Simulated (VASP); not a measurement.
# ScB2 (P6/mmm) in VASP: a series of runs, part 2 of 2

VASP 6.6.1.

## 3. Electric field gradients, PBE

File INCAR:

```
SYSTEM = ScB2
ALGO = Normal ; EDIFF = 1E-8
ENCUT = 520 ; GGA = PE
ISIF = 2 ; ISMEAR = -1
LASPH = .TRUE. ; LCHARG = .FALSE.
LEFG = .TRUE. ; LREAL = .FALSE.
LWAVE = .FALSE. ; NBANDS = 16
NELM = 100 ; PREC = Accurate
SIGMA = 0.08
```

File KPOINTS:

```
k-points
0
G
  13 13 10
  0 0 0
```

File POSCAR:

```
ScB2
1.0
    3.1499999905      0.0000000000      0.0000000000
   -1.5749999953      2.7279800137      0.0000000000
    0.0000000000      0.0000000000      3.5200000000
Sc B
1 2
Direct
    0.0000000000      0.0000000000      0.0000000000
    0.3333333333      0.6666666667      0.5000000000
    0.6666666667      0.3333333333      0.5000000000
```

Potentials or basis: VASP PAW PBE potentials, release 64 (Sc_sv, B).

Command:

```sh
$ cat potpaw_PBE.64/Sc_sv/POTCAR potpaw_PBE.64/B/POTCAR > POTCAR
$ mpirun -np 1 vasp_std > vasp.out
```

OUTCAR:

```text
SYSTEM = ScB2
   EDIFF = 1E-8
   ENCUT = 520
   GGA = PE
   ISIF = 2
   ISMEAR = -1
   LASPH = .TRUE.
   LREAL = .FALSE.
   NELM = 100
   PREC = Accurate

 ion  position               nearest neighbor table
   1  0.000  0.000  0.000-   2 2.53   3 2.53   2 2.53   3 2.53   3 2.53   3 2.53   2 2.53   2 2.53
                             3 2.53   3 2.53   2 2.53   2 2.53
   2  0.333  0.667  0.500-   3 1.82   3 1.82   3 1.82   1 2.53   1 2.53   1 2.53   1 2.53   1 2.53
                             1 2.53
   3  0.667  0.333  0.500-   2 1.82   2 1.82   2 1.82   1 2.53   1 2.53   1 2.53   1 2.53   1 2.53
                             1 2.53

  LATTYP: Found a hexagonal cell.
 ALAT       =     3.1499999905
 C/A-ratio  =     1.1174603208

  Lattice vectors:

 A1 = (   3.1499999905,   0.0000000000,   0.0000000000)
 A2 = (  -1.5749999953,   2.7279800137,   0.0000000000)
 A3 = (   0.0000000000,   0.0000000000,   3.5200000000)

Analysis of symmetry for initial positions (statically):
=====================================================================
 Subroutine PRICEL returns:
 Original cell was already a primitive cell.

 Routine SETGRP: Setting up the symmetry group for a
 hexagonal supercell.

 Subroutine GETGRP returns: Found 24 space group operations
 (whereof 24 operations were pure point group operations)
 out of a pool of 24 trial point group operations.

The static configuration has the point symmetry D_6h.

Analysis of symmetry for dynamics (positions and initial velocities):
=====================================================================
 Subroutine PRICEL returns:
 Original cell was already a primitive cell.

 Routine SETGRP: Setting up the symmetry group for a
 hexagonal supercell.

 Subroutine GETGRP returns: Found 24 space group operations
 (whereof 24 operations were pure point group operations)
 out of a pool of 24 trial point group operations.

The dynamic configuration has the point symmetry D_6h.

 Subroutine INISYM returns: Found 24 space group operations
 (whereof 24 operations are pure point group operations),
 and found     1 'primitive' translations

----------------------------------------------------------------------------------------

                                     Primitive cell

  volume of cell :      30.2478

  direct lattice vectors                    reciprocal lattice vectors
     3.149999991  0.000000000  0.000000000     0.317460318  0.183285800  0.000000000
    -1.574999995  2.727980014  0.000000000     0.000000000  0.366571601  0.000000000
     0.000000000  0.000000000  3.520000000     0.000000000  0.000000000  0.284090909

  length of vectors
     3.149999991  3.149999991  3.520000000     0.366571601  0.366571601  0.284090909
[... 89 lines left out ...]
   ISIF   =      2    stress and relaxation
   ISYM   =      2    0-nonsym 1-usesym 2-fastsym
   POTIM  = 0.5000    time-step for ionic-motion
   TEBEG  =    0.0;   TEEND  =   0.0 temperature during run
   PSTRESS=    0.0 pullay stress
   NELECT =      17.0000    total number of electrons
   NUPDOWN=      -1.0000    fix difference up-down
   EMIN   =  10.00;   EMAX   =-10.00  energy-range for DOS
   EFERMI =   0.00;   METHOD = LEGACY
   ISMEAR =    -1;   SIGMA  =   0.08  broadening in eV -4-tet -1-fermi 0-gaus
   EFERMI_NEDOS =   21; number of points for ismear=-14 and -15
   IALGO  =     38    algorithm
   IMIX   =      4    mixing-type and parameters
     AMIX     =   0.40;   BMIX     =  1.00
     AMIX_MAG =   1.60;   BMIX_MAG =  1.00
  volume/ion in A,a.u.               =      10.08        68.04
  Fermi-wavevector in a.u.,A,eV,Ry     =   1.351013  2.553045 24.833862  1.825237
  Thomas-Fermi vector in A             =   2.478470
   LORBIT       =      0    0 simple, 1 ext, 2 COOP (PROOUT), +10 PAW based schemes
   GGA     = PE    functional components
   LHFCALC =     F    Hartree Fock is set to
   AEXX    =    0.0000 exact exchange contribution
   IVDW    =     0    specifies the selected vdW correction
   LEPSILON=     F    determine dielectric tensor
   LRPA    =     F    only Hartree local field effects (RPA)
 non-spin polarized calculation
  energy-cutoff  :      520.00
  volume of cell :       30.25
 maximum number of plane-waves:       831
 NGX is ok and might be reduce to    24
   NGX = 11   NGY = 11   NGZ = 13

 number of electron      17.0000002 magnetization

 Free energy of the ion-electron system (eV)
  ---------------------------------------------------
  ext. energy  EPLUGINS =         0.00000000
  ---------------------------------------------------
  free energy    TOTEN  =       -22.17344722 eV

  energy without entropy =      -22.15402689  energy(sigma->0) =      -22.16373706

 E-fermi :   6.0132     XC(G=0): -11.8895

 val. band max:        6.0120137039   @ k =   0.3846   0.2308   0.1000
 cond. band min:       6.0332564506   @ k =   0.2308   0.1538   0.3000
 fundamental gap:      0.0212427467
 Fermi energy:         6.0131680627

 k-point     1 :       0.0000    0.0000    0.0000
  band No.  band energies     occupation
      1     -42.3097      2.00000
      2     -21.0340      2.00000
      3     -20.7291      2.00000
      4     -20.7291      2.00000
      5      -5.6318      2.00000
      6       4.4026      2.00000
[... 433 lines left out ...]
      3     -20.8390      2.00000
      4     -20.7523      2.00000
      5      -5.1041      2.00000
      6       3.6655      2.00000
[... 8 lines left out ...]
     15      14.0003      0.00000
     16      14.5370      0.00000

 [... further k-points ...]

------------------------ aborting loop because EDIFF is reached ----------------------------------------

  FORCE on cell =-STRESS in cart. coord.  units (eV):
  Direction    XX          YY          ZZ          XY          YZ          ZX
  --------------------------------------------------------------------------------------
  -------------------------------------------------------------------------------------
  Total       -0.1571778     -0.1571778      0.1172222      0.0000000      0.0000000      0.0000000
  in kB       -8.3254425     -8.3254425      6.2090603      0.0000000      0.0000000      0.0000000
  external PRESSURE =      -3.4806082 kB  Pullay stress =       0.0000000 kB

 VOLUME and BASIS-vectors are now :
 -----------------------------------------------------------------------------
  energy-cutoff  :      520.00
  volume of cell :       30.25
      direct lattice vectors                 reciprocal lattice vectors
     3.149999991  0.000000000  0.000000000     0.317460318  0.183285800  0.000000000
    -1.574999995  2.727980014  0.000000000     0.000000000  0.366571601  0.000000000
     0.000000000  0.000000000  3.520000000     0.000000000  0.000000000  0.284090909

 POSITION                                       TOTAL-FORCE (eV/Angst)
 -----------------------------------------------------------------------------------
      0.00000      0.00000      0.00000         0.000000      0.000000     -0.000000
     -0.00000      1.81865      1.76000         0.000000      0.000000     -0.000000
      1.57500      0.90933      1.76000        -0.000000      0.000000      0.000000
 -----------------------------------------------------------------------------------
    total drift:                               -0.000000      0.000000     -0.000000

  FREE ENERGIE OF THE ION-ELECTRON SYSTEM (eV)
  ---------------------------------------------------
  free  energy   TOTEN  =       -22.1734472242 eV

  energy  without entropy=      -22.1540268941  energy(sigma->0) =      -22.16373706

 Electric field gradients (V/A^2)
---------------------------------------------------------------------
 ion       V_xx      V_yy      V_zz      V_xy      V_xz      V_yz
---------------------------------------------------------------------
   1      -5.692    -5.693    11.386    -0.001    -0.000     0.000
   2      -3.473    -3.473     6.947    -0.000     0.000     0.000
   3      -3.473    -3.473     6.947    -0.000     0.000     0.000
---------------------------------------------------------------------

 Electric field gradients after diagonalization (V/A^2)
 (convention: |V_zz| > |V_xx| > |V_yy|)
----------------------------------------------------------------------
 ion       V_xx      V_yy      V_zz     asymmetry (V_yy - V_xx)/ V_zz
----------------------------------------------------------------------
   1      -5.694    -5.692    11.386       0.000
   2      -3.473    -3.473     6.947       0.000
   3      -3.473    -3.473     6.947       0.000
----------------------------------------------------------------------

           NMR quadrupolar parameters

 Cq : quadrupolar parameter    Cq=e*Q*V_zz/h
 eta: asymmetry parameters     (V_yy - V_xx)/ V_zz
 Q  : nuclear electric quadrupole moment in mb (millibarn)
----------------------------------------------------------------------
 ion       Cq(MHz)       eta       Q (mb)
----------------------------------------------------------------------
   1       0.028       0.000       1.000
   2       0.017       0.000       1.000
   3       0.017       0.000       1.000
----------------------------------------------------------------------
```

OSZICAR:

```text
N       E                     dE             d eps       ncg     rms          rms(c)
DAV:   1     0.101742474982E+03    0.10174E+03   -0.73294E+03  4080   0.107E+03
DAV:   2    -0.214540940232E+02   -0.12320E+03   -0.11802E+03  4144   0.317E+02
DAV:   3    -0.256735544220E+02   -0.42195E+01   -0.41208E+01  5984   0.620E+01
DAV:   4    -0.257460078454E+02   -0.72453E-01   -0.72399E-01  4616   0.734E+00
DAV:   5    -0.257478095081E+02   -0.18017E-02   -0.18015E-02  6128   0.113E+00    0.117E+01
DAV:   6    -0.222685862849E+02    0.34792E+01   -0.68831E+00  6440   0.296E+01    0.423E+00
DAV:   7    -0.221883726597E+02    0.80214E-01   -0.59903E-01  6128   0.596E+00    0.214E+00
DAV:   8    -0.221940645655E+02   -0.56919E-02   -0.16218E-01  6064   0.586E+00    0.103E+00
DAV:   9    -0.221766175702E+02    0.17447E-01   -0.93400E-02  6080   0.429E+00    0.328E-01
DAV:  10    -0.221734712993E+02    0.31463E-02   -0.91227E-03  6208   0.135E+00    0.769E-02
DAV:  11    -0.221734501447E+02    0.21155E-04   -0.27851E-04  5784   0.213E-01    0.137E-02
DAV:  12    -0.221734472474E+02    0.28973E-05   -0.11048E-05  6464   0.286E-02    0.537E-03
DAV:  13    -0.221734472231E+02    0.24389E-07   -0.74955E-07  5880   0.612E-03    0.896E-04
DAV:  14    -0.221734472374E+02   -0.14314E-07   -0.43406E-08  5616   0.165E-03    0.180E-04
DAV:  15    -0.221734472182E+02    0.19118E-07   -0.21160E-09  2616   0.404E-04    0.124E-04
DAV:  16    -0.221734472242E+02   -0.59522E-08   -0.94191E-10  2344   0.594E-04
   1 F= -.22173447E+02 E0= -.22163737E+02  d E =-.194203E-01
```

stdout:

```text
POSCAR found type information on POSCAR ScB
 POSCAR found :  2 types and       3 ions
 scaLAPACK will be used
 LDA part: xc-table for (Slater+PW92), standard interpolation
 POSCAR, INCAR and KPOINTS ok, starting setup
 FFT: planning ... GRIDC
 FFT: planning ... GRID_SOFT
 FFT: planning ... GRID
 WAVECAR not read
 entering main loop
ion   1

ion   2

ion   3
```

Wall time 27 s (1 thread of Intel Xeon Platinum 8559C (Emerald Rapids), shared host); peak memory 0.18 GiB.

Results:

- Free energy: -22.1734 eV
- Pressure: -0.3 GPa
- Band gap on the k mesh: none (metal or under the smearing width)

Electric field gradients, principal values (V/Å²):
| atom | Vxx | Vyy | Vzz |
| --- | --- | --- | --- |
| 1 Sc | -5.692 | -5.694 | 11.386 |
| 2 B | -3.473 | -3.473 | 6.947 |
| 3 B | -3.473 | -3.473 | 6.947 |
